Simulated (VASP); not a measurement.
# LaHg (P1) in VASP: further runs

Runs on LaHg. Level: r2SCAN. Tasks: single point.

All numbers are computed with VASP 6.6.1; they aren't measurements. Logs are shortened: lines on timing, memory, paths and dates and some standing lists are left out, and cuts for length are marked.

## 1. The cell of the first run

The typed cell holds 2 atoms: a = 3.858 Å, b = 3.858 Å, c = 3.858 Å, α = 90.00°, β = 90.00°, γ = 90.00°.

## 2. Single point, r2SCAN

Input file POSCAR:

```
LaHg
1.0
    3.8575492368      0.0000000000      0.0000000000
    0.0000000000      3.8575492368      0.0000000000
    0.0000000000      0.0000000000      3.8575492368
La Hg
1 1
Direct
    0.4985600000      0.4911100000      0.4974200000
    0.9957200000      0.0088200000      0.0038100000
```

Input file INCAR.step1:

```
PREC = Accurate
ENCUT = 520
ISMEAR = -1
SIGMA = 0.15
LREAL = False
LASPH = True
NELM = 100
NBANDS = 18
GGA = PE
ALGO = Normal
EDIFF = 1E-4
LWAVE = True
LCHARG = False
```

Input file INCAR.step2:

```
PREC = Accurate
ENCUT = 520
EDIFF = 1E-7
ISMEAR = -1
SIGMA = 0.15
LREAL = False
LASPH = True
NELM = 100
ALGO = Normal
ISIF = 2
LWAVE = False
LCHARG = True
METAGGA = R2SCAN
LMIXTAU = True
LELF = True
LVHAR = True
NBANDS = 18
ISTART = 1
```

Input file KPOINTS:

```
Automatic mesh
0
Gamma
  5 5 5
```

Potentials or basis: VASP PAW PBE potentials, release 64 (La, Hg).

Command:

```bash
> cat potpaw_PBE.64/La/POTCAR potpaw_PBE.64/Hg/POTCAR > POTCAR
> cp INCAR.step1 INCAR
> mpirun -np 1 vasp_std > vasp.out
> cp INCAR.step2 INCAR
> mpirun -np 1 vasp_std > vasp.out
```

OUTCAR:

```text
PREC = Accurate
   ENCUT = 520
   EDIFF = 1E-7
   ISMEAR = -1
   LREAL = False
   LASPH = True
   NELM = 100
   ISIF = 2
   METAGGA = R2SCAN
   ISTART = 1

 ion  position               nearest neighbor table
   1  0.499  0.491  0.497-   2 3.28   2 3.29   2 3.31   2 3.32   2 3.36   2 3.37   2 3.39   2 3.40

   2  0.996  0.009  0.004-   1 3.28   1 3.29   1 3.31   1 3.32   1 3.36   1 3.37   1 3.39   1 3.40

  LATTYP: Found a simple cubic cell.
 ALAT       =     3.8575492368

  Lattice vectors:

 A1 = (   3.8575492368,   0.0000000000,   0.0000000000)
 A2 = (   0.0000000000,   3.8575492368,   0.0000000000)
 A3 = (   0.0000000000,   0.0000000000,   3.8575492368)

Analysis of symmetry for initial positions (statically):
=====================================================================
 Subroutine PRICEL returns:
 Original cell was already a primitive cell.

 Routine SETGRP: Setting up the symmetry group for a
 simple cubic supercell.

 Subroutine GETGRP returns: Found  1 space group operations
 (whereof  1 operations were pure point group operations)
 out of a pool of 48 trial point group operations.

The static configuration has the point symmetry C_1 .

Analysis of symmetry for dynamics (positions and initial velocities):
=====================================================================
 Subroutine PRICEL returns:
 Original cell was already a primitive cell.

 Routine SETGRP: Setting up the symmetry group for a
 simple cubic supercell.

 Subroutine GETGRP returns: Found  1 space group operations
 (whereof  1 operations were pure point group operations)
 out of a pool of 48 trial point group operations.

The dynamic configuration has the point symmetry C_1 .

 Subroutine INISYM returns: Found  1 space group operations
 (whereof  1 operations are pure point group operations),
 and found     1 'primitive' translations

----------------------------------------------------------------------------------------

                                     Primitive cell

  volume of cell :      57.4030

  direct lattice vectors                    reciprocal lattice vectors
     3.857549237  0.000000000  0.000000000     0.259231947  0.000000000  0.000000000
     0.000000000  3.857549237  0.000000000     0.000000000  0.259231947  0.000000000
     0.000000000  0.000000000  3.857549237     0.000000000  0.000000000  0.259231947

  length of vectors
     3.857549237  3.857549237  3.857549237     0.259231947  0.259231947  0.259231947

  position of ions in fractional coordinates (direct lattice)
     0.498560000  0.491110000  0.497420000
     0.995720000  0.008820000  0.003810000

  ion indices of the primitive-cell ions
   primitive index   ion index
                 1           1
                 2           2

----------------------------------------------------------------------------------------

 KPOINTS: Automatic mesh

Automatic generation of k-mesh.
 Grid dimensions read from file:
 generate k-points for:    5    5    5

 Generating k-lattice:

  Cartesian coordinates                     Fractional coordinates (reciprocal lattice)
     0.051846389  0.000000000  0.000000000     0.200000000  0.000000000  0.000000000
     0.000000000  0.051846389  0.000000000     0.000000000  0.200000000  0.000000000
     0.000000000  0.000000000  0.051846389     0.000000000  0.000000000  0.200000000

  Length of vectors
     0.051846389  0.051846389  0.051846389

  Shift w.r.t. Gamma in fractional coordinates (k-lattice)
     0.000000000  0.000000000  0.000000000

 Subroutine IBZKPT returns following result:
 ===========================================

 Found     63 irreducible k-points:

 Following reciprocal coordinates:
            Coordinates               Weight
  0.000000  0.000000  0.000000      1.000000
  0.200000  0.000000  0.000000      2.000000
  0.000000  0.200000  0.000000      2.000000
  0.000000  0.000000  0.200000      2.000000
  0.400000  0.000000  0.000000      2.000000
  0.000000  0.400000  0.000000      2.000000
[... 16 lines left out ...]
  0.000000 -0.200000  0.400000      2.000000
  0.400000 -0.200000  0.000000      2.000000
 [... further k-points ...]
   k-points           NKPTS =     63   k-points in BZ     NKDIM =     63   number of bands    NBANDS=     18
   number of dos      NEDOS =    301   number of ions     NIONS =      2
   total plane-waves  NPLWV =  27000
   dimension x,y,z NGX =    30 NGY =   30 NGZ =   30
   dimension x,y,z NGXF=    60 NGYF=   60 NGZF=   60
   ions per type =               1   1
   NGX,Y,Z   is equivalent  to a cutoff of  12.93, 12.93, 12.93 a.u.
   NGXF,Y,Z  is equivalent  to a cutoff of  25.86, 25.86, 25.86 a.u.
 SYSTEM =  unknown system
   PREC   = accura    normal or accurate (medium, high low for compatibility)
   ISTART =      1    job   : 0-new  1-cont  2-samecut
   ICHARG =      0    charge: 1-file 2-atom 10-const
   ISPIN  =      1    spin polarized calculation?
   LNONCOLLINEAR =      F non collinear calculations
   LSORBIT =      F    spin-orbit coupling
   LASPH  =      T    aspherical Exc in radial PAW
   ENCUT  =  520.0 eV  38.22 Ry    6.18 a.u.   7.17  7.17  7.17*2*pi/ulx,y,z
   NELM   =    100;   NELMIN=  2; NELMDL=  0     # of ELM steps
   EDIFF  = 0.1E-06   stopping-criterion for ELM
   LREAL  =      F    real-space projection
   EDIFFG = 0.1E-05   stopping-criterion for IOM
   NSW    =      0    number of steps for IOM
   IBRION =     -1    ionic relax: 0-MD 1-quasi-New 2-CG
   NFREE  =      0    steps in history (QN), initial steepest desc. (CG)
   ISIF   =      2    stress and relaxation
   ISYM   =      2    0-nonsym 1-usesym 2-fastsym
   POTIM  = 0.5000    time-step for ionic-motion
   TEBEG  =    0.0;   TEEND  =   0.0 temperature during run
   PSTRESS=    0.0 pullay stress
   NELECT =      23.0000    total number of electrons
   NUPDOWN=      -1.0000    fix difference up-down
   EMIN   =  10.00;   EMAX   =-10.00  energy-range for DOS
   EFERMI =   0.00;   METHOD = LEGACY
   ISMEAR =    -1;   SIGMA  =   0.15  broadening in eV -4-tet -1-fermi 0-gaus
   EFERMI_NEDOS =   21; number of points for ismear=-14 and -15
   IALGO  =     38    algorithm
   IMIX   =      4    mixing-type and parameters
     AMIX     =   0.40;   BMIX     =  1.00
     AMIX_MAG =   1.60;   BMIX_MAG =  1.00
  volume/ion in A,a.u.               =      28.70       193.69
  Fermi-wavevector in a.u.,A,eV,Ry     =   1.206904  2.280717 19.818472  1.456617
  Thomas-Fermi vector in A             =   2.342557
   LORBIT       =      0    0 simple, 1 ext, 2 COOP (PROOUT), +10 PAW based schemes
   METAGGA = R2SCAN    functional components
   LHFCALC =     F    Hartree Fock is set to
   AEXX    =    0.0000 exact exchange contribution
   IVDW    =     0    specifies the selected vdW correction
   LEPSILON=     F    determine dielectric tensor
   LRPA    =     F    only Hartree local field effects (RPA)
 non-spin polarized calculation
  energy-cutoff  :      520.00
  volume of cell :       57.40
 maximum number of plane-waves:      1558
 NGX is ok and might be reduce to    30
   NGX = 15   NGY = 15   NGZ = 15

 number of electron      23.0000001 magnetization

 Free energy of the ion-electron system (eV)
  ---------------------------------------------------
  ext. energy  EPLUGINS =         0.00000000
  ---------------------------------------------------
  free energy    TOTEN  =       -80.34146405 eV

  energy without entropy =      -80.20178286  energy(sigma->0) =      -80.27162345

 E-fermi :   6.7489     XC(G=0): -11.0142

 val. band max:        6.7378931798   @ k =   0.0000   0.4000   0.0000
 cond. band min:       6.7761605320   @ k =   0.2000   0.0000   0.0000
 fundamental gap:      0.0382673522
 Fermi energy:         6.7489242903

 k-point     1 :       0.0000    0.0000    0.0000
  band No.  band energies     occupation
      1     -27.6375      2.00000
      2     -10.6555      2.00000
      3     -10.6551      2.00000
      4     -10.6533      2.00000
      5      -1.2798      2.00000
      6      -1.2755      2.00000
[... 10 lines left out ...]
     17       8.6407      0.00001
     18       8.6413      0.00001

 k-point     2 :       0.2000    0.0000    0.0000
  band No.  band energies     occupation
      1     -27.6196      2.00000
      2     -10.9058      2.00000
      3     -10.6407      2.00000
      4     -10.6385      2.00000
      5      -1.2380      2.00000
      6      -1.1019      2.00000
[... 10 lines left out ...]
     17       8.6824      0.00001
     18       8.6825      0.00001

 k-point     3 :       0.0000    0.2000    0.0000
  band No.  band energies     occupation
      1     -27.6196      2.00000
      2     -10.9039      2.00000
      3     -10.6407      2.00000
      4     -10.6404      2.00000
      5      -1.2405      2.00000
      6      -1.0991      2.00000
[... 10 lines left out ...]
     17       8.6823      0.00001
     18       8.6823      0.00001

 k-point     4 :       0.0000    0.0000    0.2000
  band No.  band energies     occupation
      1     -27.6196      2.00000
      2     -10.9056      2.00000
      3     -10.6407      2.00000
      4     -10.6387      2.00000
      5      -1.2382      2.00000
      6      -1.1016      2.00000
[... 375 lines left out ...]
      4     -10.5885      2.00000
      5      -1.1180      2.00000
      6      -0.9680      2.00000
[... 10 lines left out ...]
     17       8.7978      0.00000
     18       8.8103      0.00000

 k-point    23 :       0.0000   -0.2000    0.4000
  band No.  band energies     occupation
      1     -27.5741      2.00000
      2     -11.2292      2.00000
      3     -10.8236      2.00000
      4     -10.5906      2.00000
      5      -1.1188      2.00000
      6      -0.9673      2.00000
[... 10 lines left out ...]
     17       8.7980      0.00000
     18       8.8135      0.00000

 k-point    24 :       0.4000   -0.2000    0.0000
  band No.  band energies     occupation
      1     -27.5741      2.00000
      2     -11.2295      2.00000
      3     -10.8235      2.00000
      4     -10.5904      2.00000
      5      -1.1189      2.00000
      6      -0.9670      2.00000
[... 10 lines left out ...]
     17       8.7982      0.00000
     18       8.8129      0.00000

 [... further k-points ...]
[... 5 lines left out ...]
  --------------------------------------------------------------------------------------
  -------------------------------------------------------------------------------------
  Total        0.6142602      0.6071174      0.6133753     -0.0077949      0.0174983     -0.0028765
  in kB       17.1446455     16.9452835     17.1199483     -0.2175637      0.4883970     -0.0802851
  external PRESSURE =      17.0699591 kB  Pullay stress =       0.0000000 kB

 VOLUME and BASIS-vectors are now :
 -----------------------------------------------------------------------------
  energy-cutoff  :      520.00
  volume of cell :       57.40
      direct lattice vectors                 reciprocal lattice vectors
     3.857549237  0.000000000  0.000000000     0.259231947  0.000000000  0.000000000
     0.000000000  3.857549237  0.000000000     0.000000000  0.259231947  0.000000000
     0.000000000  0.000000000  3.857549237     0.000000000  0.000000000  0.259231947

 POSITION                                       TOTAL-FORCE (eV/Angst)
 -----------------------------------------------------------------------------------
      1.92322      1.89448      1.91882        -0.024417      0.149138      0.055913
      3.84104      0.03402      0.01470         0.024417     -0.149138     -0.055913
 -----------------------------------------------------------------------------------
    total drift:                               -0.000311      0.000094      0.002825

  FREE ENERGIE OF THE ION-ELECTRON SYSTEM (eV)
  ---------------------------------------------------
  free  energy   TOTEN  =       -80.3414640462 eV

  energy  without entropy=      -80.2017828570  energy(sigma->0) =      -80.27162345
```

It took 14 min on 1 thread of Intel Xeon 8259CL, shared host; peak memory 0.24 GiB.

What came out:

| Quantity | Value |
| --- | --- |
| Free energy | -80.3415 eV |
| Pressure | 1.7 GPa |
| Largest force | 0.161 eV/Å |
| Band gap on the k mesh | zero (an odd number of electrons rules out a gap without spin polarisation) |

Forces in eV/Å, atoms in the order of the input:
```
La  -0.024  0.149  0.056
Hg   0.024 -0.149 -0.056
```

Levels at points of the mesh, in eV from the Fermi level:
| k point | band 9 | band 10 | band 11 | band 12 | band 13 | band 14 |
| --- | --- | --- | --- | --- | --- | --- |
| (0.00, 0.00, 0.00) | -7.57 | -7.39 | 0.05 | 0.07 | 1.73 | 1.73 |

Caveat: the PAW data sets were made with another functional, which shifts forces and pressure a little; spin-orbit coupling is left out, which moves the levels of the heavy elements.

## 3. Single point, r2SCAN

This run uses another cell than the first one, of 28.85 Å³/atom.

Input file POSCAR:

```
LaHg
1.0
    3.8640000000      0.0000000000      0.0000000000
    0.0000000000      3.8640000000      0.0000000000
    0.0000000000      0.0000000000      3.8640000000
La Hg
1 1
Direct
    0.4985600000      0.4911100000      0.4974200000
    0.9957200000      0.0088200000      0.0038100000
```

Input file INCAR.step1:

```
SYSTEM = LaHg
PREC     = Accurate       ! precision mode
ENCUT    = 520            ! plane-wave cutoff, eV
ISMEAR   = -1             ! smearing method
SIGMA    = 0.15           ! smearing width, eV
LREAL    = .FALSE.        ! projectors in reciprocal space
LASPH    = .TRUE.         ! aspherical terms in the spheres
NELM     = 100            ! most SCF steps
NBANDS   = 18             ! bands
GGA      = PE             ! functional
ALGO     = Normal         ! electronic algorithm
EDIFF    = 1E-4           ! SCF threshold, eV
LWAVE    = .TRUE.         ! write WAVECAR
LCHARG   = .FALSE.        ! write CHGCAR
```

Input file INCAR.step2:

```
SYSTEM = LaHg
PREC     = Accurate       ! precision mode
ENCUT    = 520            ! plane-wave cutoff, eV
EDIFF    = 1E-6           ! SCF threshold, eV
ISMEAR   = -1             ! smearing method
SIGMA    = 0.15           ! smearing width, eV
LREAL    = .FALSE.        ! projectors in reciprocal space
LASPH    = .TRUE.         ! aspherical terms in the spheres
NELM     = 100            ! most SCF steps
ALGO     = Normal         ! electronic algorithm
ISIF     = 2              ! what is computed and relaxed
LWAVE    = .FALSE.        ! write WAVECAR
LCHARG   = .TRUE.         ! write CHGCAR
METAGGA  = R2SCAN         ! meta-GGA
LMIXTAU  = .TRUE.       
LELF     = .TRUE.         ! ELF
LVHAR    = .TRUE.       
NBANDS   = 18             ! bands
ISTART   = 1
```

Input file KPOINTS:

```
Automatic mesh
0
G
  5 5 5
  0 0 0
```

Potentials or basis: VASP PAW PBE potentials, release 64 (La, Hg).

Command:

```bash
> cat potpaw_PBE.64/La/POTCAR potpaw_PBE.64/Hg/POTCAR > POTCAR
> cp INCAR.step1 INCAR
> mpirun -np 1 vasp_std > vasp.out
> cp INCAR.step2 INCAR
> mpirun -np 1 vasp_std > vasp.out
```

Run time: 7.4 min. Hardware: 1 thread of Intel Xeon 8259CL, shared host; peak memory 0.24 GiB.

The run converged. Its results:

| Property | Result |
| --- | --- |
| Free energy | -80.3443 eV |
| Pressure | 1.4 GPa |
| Largest force | 0.158 eV/Å |
| Band gap on the k mesh | zero (an odd number of electrons rules out a gap without spin polarisation) |

Forces on the atoms (eV/Å):
```
La  -0.023  0.147  0.054
Hg   0.023 -0.147 -0.054
```

Levels at points of the mesh, in eV from the Fermi level:
```csv
k point,band 8,band 9,band 10,band 11,band 12,band 13,band 14,band 15
"(0.00, 0.00, 0.00)",-7.56,-7.56,-7.37,0.05,0.07,1.72,1.72,1.73
```

Caveat: the PAW data sets were made with another functional, which shifts forces and pressure a little; spin-orbit coupling is left out, which moves the levels of the heavy elements.

The gap in the log of VASP goes by the Fermi energy; the results here count the filled bands.